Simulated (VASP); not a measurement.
# CoOs (P-6m2) in VASP: further runs, part 2 of 2

VASP 6.6.1. Earlier steps stand in the parts before.

### Step 3. Density of states, PBEsol

Contents of POSCAR:

```
CoOs
1.0
    2.6712738749      0.0000000000      0.0000000000
   -1.3356369374      2.3133910361      0.0000000000
    0.0000000000      0.0000000000      4.1165570000
Co Os
1 1
Direct
    0.6666666667      0.3333333333      0.5000000000
    0.3333333333      0.6666666667      0.0000000000
```

Contents of INCAR.step1:

```
PREC = Accurate
ENCUT = 520
EDIFF = 1E-6
ISMEAR = -1
SIGMA = 0.1
LREAL = F
LASPH = T
NELM = 100
ALGO = Normal
ISIF = 2
LWAVE = F
LCHARG = T
LMAXMIX = 4
GGA = PS
NBANDS = 16
```

Contents of KPOINTS.step1:

```
Automatic mesh
0
Gamma
  14 14 8
```

Contents of INCAR.step2:

```
PREC = Accurate
ENCUT = 520
EDIFF = 1E-6
ISMEAR = -5
SIGMA = 0.1
LREAL = F
LASPH = T
NELM = 100
ALGO = Normal
ISIF = 2
LWAVE = F
LCHARG = F
LMAXMIX = 4
GGA = PS
LORBIT = 11
NEDOS = 1001
ICHARG = 11
```

Contents of KPOINTS.step2:

```
Automatic mesh
0
Gamma
  21 21 12
```

Potentials or basis: VASP PAW PBE potentials, release 64 (Co, Os).

On the command line:

```
cat potpaw_PBE.64/Co/POTCAR potpaw_PBE.64/Os/POTCAR > POTCAR
cp INCAR.step1 INCAR
cp KPOINTS.step1 KPOINTS
mpirun -np 1 vasp_std > vasp.out
cp INCAR.step2 INCAR
cp KPOINTS.step2 KPOINTS
mpirun -np 1 vasp_std > vasp.out
```

OUTCAR:

```text
PREC = Accurate
   ENCUT = 520
   EDIFF = 1E-6
   ISMEAR = -5
   LREAL = F
   LASPH = T
   NELM = 100
   ISIF = 2
   GGA = PS
   LORBIT = 11
   ICHARG = 11

 ion  position               nearest neighbor table
   1  0.667  0.333  0.500-   2 2.57   2 2.57   2 2.57   2 2.57   2 2.57   2 2.57
   2  0.333  0.667  0.000-   1 2.57   1 2.57   1 2.57   1 2.57   1 2.57   1 2.57

  LATTYP: Found a hexagonal cell.
 ALAT       =     2.6712738749
 C/A-ratio  =     1.5410464044

  Lattice vectors:

 A1 = (   2.6712738749,   0.0000000000,   0.0000000000)
 A2 = (  -1.3356369374,   2.3133910361,   0.0000000000)
 A3 = (   0.0000000000,   0.0000000000,   4.1165570000)

Analysis of symmetry for initial positions (statically):
=====================================================================
 Subroutine PRICEL returns:
 Original cell was already a primitive cell.

 Routine SETGRP: Setting up the symmetry group for a
 hexagonal supercell.

 Subroutine GETGRP returns: Found 12 space group operations
 (whereof 12 operations were pure point group operations)
 out of a pool of 24 trial point group operations.
[... 179 lines left out ...]
      6       7.8030      2.00000
      7       7.8030      2.00000
      8       7.8046      2.00000
      9       7.8046      2.00000
     10       9.5888      0.55983
     11      10.3975      0.00000
     12      10.3975      0.00000
[... 331 lines left out ...]
 k-point    24 :       0.1905    0.0952    0.0000
  band No.  band energies     occupation
      1       1.4506      2.00000
      2       4.1330      2.00000
      3       5.2744      2.00000
      4       5.5299      2.00000
      5       7.0014      2.00000
      6       7.4338      2.00000
      7       7.7743      2.00000
      8       8.2873      2.00000
      9       8.4022      2.00000
     10       9.2807      0.79380
     11      10.4572      0.00000
     12      15.6687      0.00000

 [... further k-points ...]
[... 5 lines left out ...]
  --------------------------------------------------------------------------------------
  -------------------------------------------------------------------------------------
  Total       -2.7067467     -2.7067467     -2.6694177     -0.0000000      0.0000000      0.0000000
  in kB     -170.4733908   -170.4733908   -168.1223767     -0.0000000      0.0000000      0.0000000
  external PRESSURE =    -169.6897194 kB  Pullay stress =       0.0000000 kB

 VOLUME and BASIS-vectors are now :
 -----------------------------------------------------------------------------
  energy-cutoff  :      520.00
  volume of cell :       25.44
      direct lattice vectors                 reciprocal lattice vectors
     2.671273875  0.000000000  0.000000000     0.374353229  0.216132937  0.000000000
    -1.335636937  2.313391036  0.000000000     0.000000000  0.432265875  0.000000000
     0.000000000  0.000000000  4.116557000     0.000000000  0.000000000  0.242921451

 POSITION                                       TOTAL-FORCE (eV/Angst)
 -----------------------------------------------------------------------------------
      1.33564      0.77113      2.05828        -0.000000      0.000000      0.000000
     -0.00000      1.54226      0.00000         0.000000      0.000000      0.000000
 -----------------------------------------------------------------------------------
    total drift:                               -0.001272      0.000734     -0.000000

  FREE ENERGIE OF THE ION-ELECTRON SYSTEM (eV)
  ---------------------------------------------------
  free  energy   TOTEN  =       -19.6497603286 eV

  energy  without entropy=      -19.6497603286  energy(sigma->0) =      -19.64976033

 total charge

# of ion       s       p       d       tot
------------------------------------------
    1        0.449   0.530   7.296   8.275
    2        0.689   0.746   5.979   7.415
--------------------------------------------------
tot          1.137   1.277  13.276  15.690
```

OUTCAR.step1:

```text
PREC = Accurate
   ENCUT = 520
   EDIFF = 1E-6
   ISMEAR = -1
   LREAL = F
[... 679 lines left out ...]
      1.33564      0.77113      2.05828        -0.000000      0.000000      0.000000
     -0.00000      1.54226      0.00000         0.000000      0.000000      0.000000
 -----------------------------------------------------------------------------------
    total drift:                               -0.000000      0.000000      0.000000

  FREE ENERGIE OF THE ION-ELECTRON SYSTEM (eV)
  ---------------------------------------------------
  free  energy   TOTEN  =       -19.6950681191 eV

  energy  without entropy=      -19.5991323378  energy(sigma->0) =      -19.64710023
```

OSZICAR.step1:

```text
N       E                     dE             d eps       ncg     rms          rms(c)
DAV:   1     0.803512196675E+02    0.80351E+02   -0.75722E+03  3848   0.120E+03
DAV:   2    -0.179834610466E+02   -0.98335E+02   -0.87285E+02  3896   0.266E+02
DAV:   3    -0.220695242474E+02   -0.40861E+01   -0.39517E+01  4984   0.602E+01
DAV:   4    -0.221076193620E+02   -0.38095E-01   -0.38077E-01  4528   0.534E+00
DAV:   5    -0.221084915966E+02   -0.87223E-03   -0.87221E-03  5176   0.831E-01    0.206E+01
DAV:   6    -0.289097925019E+02   -0.68013E+01   -0.23321E+01  4232   0.120E+02    0.283E+01
DAV:   7    -0.198050540335E+02    0.91047E+01   -0.76807E+00  4760   0.873E+01    0.420E+00
DAV:   8    -0.197992779847E+02    0.57760E-02   -0.77390E-01  5416   0.973E+00    0.352E+00
DAV:   9    -0.197022343656E+02    0.97044E-01   -0.10930E-01  5424   0.720E+00    0.104E+00
DAV:  10    -0.196959299693E+02    0.63044E-02   -0.70343E-03  4680   0.926E-01    0.373E-01
DAV:  11    -0.196953952671E+02    0.53470E-03   -0.13873E-03  5896   0.817E-01    0.225E-01
DAV:  12    -0.196950818642E+02    0.31340E-03   -0.26903E-04  5528   0.355E-01    0.500E-02
DAV:  13    -0.196950734027E+02    0.84615E-05   -0.24608E-05  4848   0.475E-02    0.245E-02
DAV:  14    -0.196950693082E+02    0.40945E-05   -0.81242E-06  4592   0.673E-02    0.137E-02
DAV:  15    -0.196950681456E+02    0.11625E-05   -0.20320E-06  2576   0.331E-02    0.281E-03
DAV:  16    -0.196950681191E+02    0.26551E-07   -0.35990E-07  2168   0.648E-03
   1 F= -.19695068E+02 E0= -.19647100E+02  d E =-.959358E-01
```

It took 90 s on 1 thread of Intel Xeon Platinum 8259CL at 2.50GHz (Skylake/Cascade Lake), shared host; peak memory 0.25 GiB.

What came out:

```
Valence electrons inside the program's atomic spheres : Co 8.28; Os 7.42
```

Levels at points of the mesh, in eV from the Fermi level:
```tsv
k point	band 5	band 6	band 7	band 8	band 9	band 10	band 11	band 12
(0.00, 0.00, 0.00)	-1.86	-1.46	-1.46	-1.46	-1.46	0.32	1.13	1.13
(0.00, 0.00, 0.50)	-2.99	-2.23	-1.97	-1.97	-0.39	-0.39	1.05	1.05
```

Caveat: the PAW data sets were made with another functional, which shifts forces and pressure a little; spin-orbit coupling is left out, which moves the levels of the heavy elements; tetrahedron occupations give inexact forces and stress in metals. Spin polarisation is off, so any magnetic state and its effect on volume and gap are missing.

### Step 4. Density of states, PBEsol, collinear spin, ferromagnetic start

POSCAR is that of step 3.

Contents of INCAR.step1:

```
SYSTEM = CoOs
PREC = Accurate ; ENCUT = 520
EDIFF = 1E-6 ; ISMEAR = -1
SIGMA = 0.1 ; LREAL = .FALSE.
LASPH = .TRUE. ; NELM = 150
ALGO = Normal ; ISIF = 2
LWAVE = .FALSE. ; LCHARG = .TRUE.
ISPIN = 2 ; MAGMOM = 0.8 0
LMAXMIX = 4 ; GGA = PS
NBANDS = 20
```

Contents of KPOINTS.step1:

```
Automatic mesh
0
G
  14 14 8
  0 0 0
```

Contents of INCAR.step2:

```
SYSTEM = CoOs
PREC = Accurate ; ENCUT = 520
EDIFF = 1E-6 ; ISMEAR = -5
SIGMA = 0.1 ; LREAL = .FALSE.
LASPH = .TRUE. ; NELM = 150
ALGO = Normal ; ISIF = 2
LWAVE = .FALSE. ; LCHARG = .FALSE.
ISPIN = 2 ; MAGMOM = 0.8 0
LORBIT = 11 ; LMAXMIX = 4
GGA = PS ; NBANDS = 20
NEDOS = 2001 ; ICHARG = 11
```

Contents of KPOINTS.step2:

```
Automatic mesh
0
G
  21 21 12
  0 0 0
```

On the command line:

```
cat potpaw_PBE.64/Co/POTCAR potpaw_PBE.64/Os/POTCAR > POTCAR
cp INCAR.step1 INCAR
cp KPOINTS.step1 KPOINTS
mpirun -np 1 vasp_std > vasp.out
cp INCAR.step2 INCAR
cp KPOINTS.step2 KPOINTS
mpirun -np 1 vasp_std > vasp.out
```

Wall time 7.7 min (1 thread of Oxide Virtual Turin-like, shared host); peak memory 0.35 GiB.

The run converged. Its results:

```yaml
Net_moment: 0.77 μB per cell
Site_moments: Co +0.83; Os -0.02 μB
Valence_electrons_inside_the_program's_atomic_spheres: Co 8.27; Os 7.42
```

Levels at points of the mesh, in eV from the Fermi level:
Spin up:
| k point | band 7 | band 8 | band 9 | band 10 | band 11 | band 12 |
| --- | --- | --- | --- | --- | --- | --- |
| (0.00, 0.00, 0.00) | -1.85 | -1.71 | -1.71 | 0.36 | 1.13 | 1.13 |
| (0.00, 0.00, 0.50) | -2.32 | -2.32 | -0.65 | -0.65 | 1.04 | 1.04 |
Spin down:
| k point | band 4 | band 5 | band 6 | band 7 | band 8 | band 9 | band 10 | band 11 | band 12 | band 13 |
| --- | --- | --- | --- | --- | --- | --- | --- | --- | --- | --- |
| (0.00, 0.00, 0.00) | -2.56 | -1.45 | -1.19 | -1.19 | -1.07 | -1.07 | 0.36 | 1.26 | 1.26 | 8.82 |
| (0.00, 0.00, 0.50) | -2.88 | -2.88 | -1.78 | -1.64 | -1.64 | -0.07 | -0.07 | 1.18 | 1.18 | 13.85 |

Caveat: the PAW data sets were made with another functional, which shifts forces and pressure a little; spin-orbit coupling is left out, which moves the levels of the heavy elements; tetrahedron occupations give inexact forces and stress in metals.
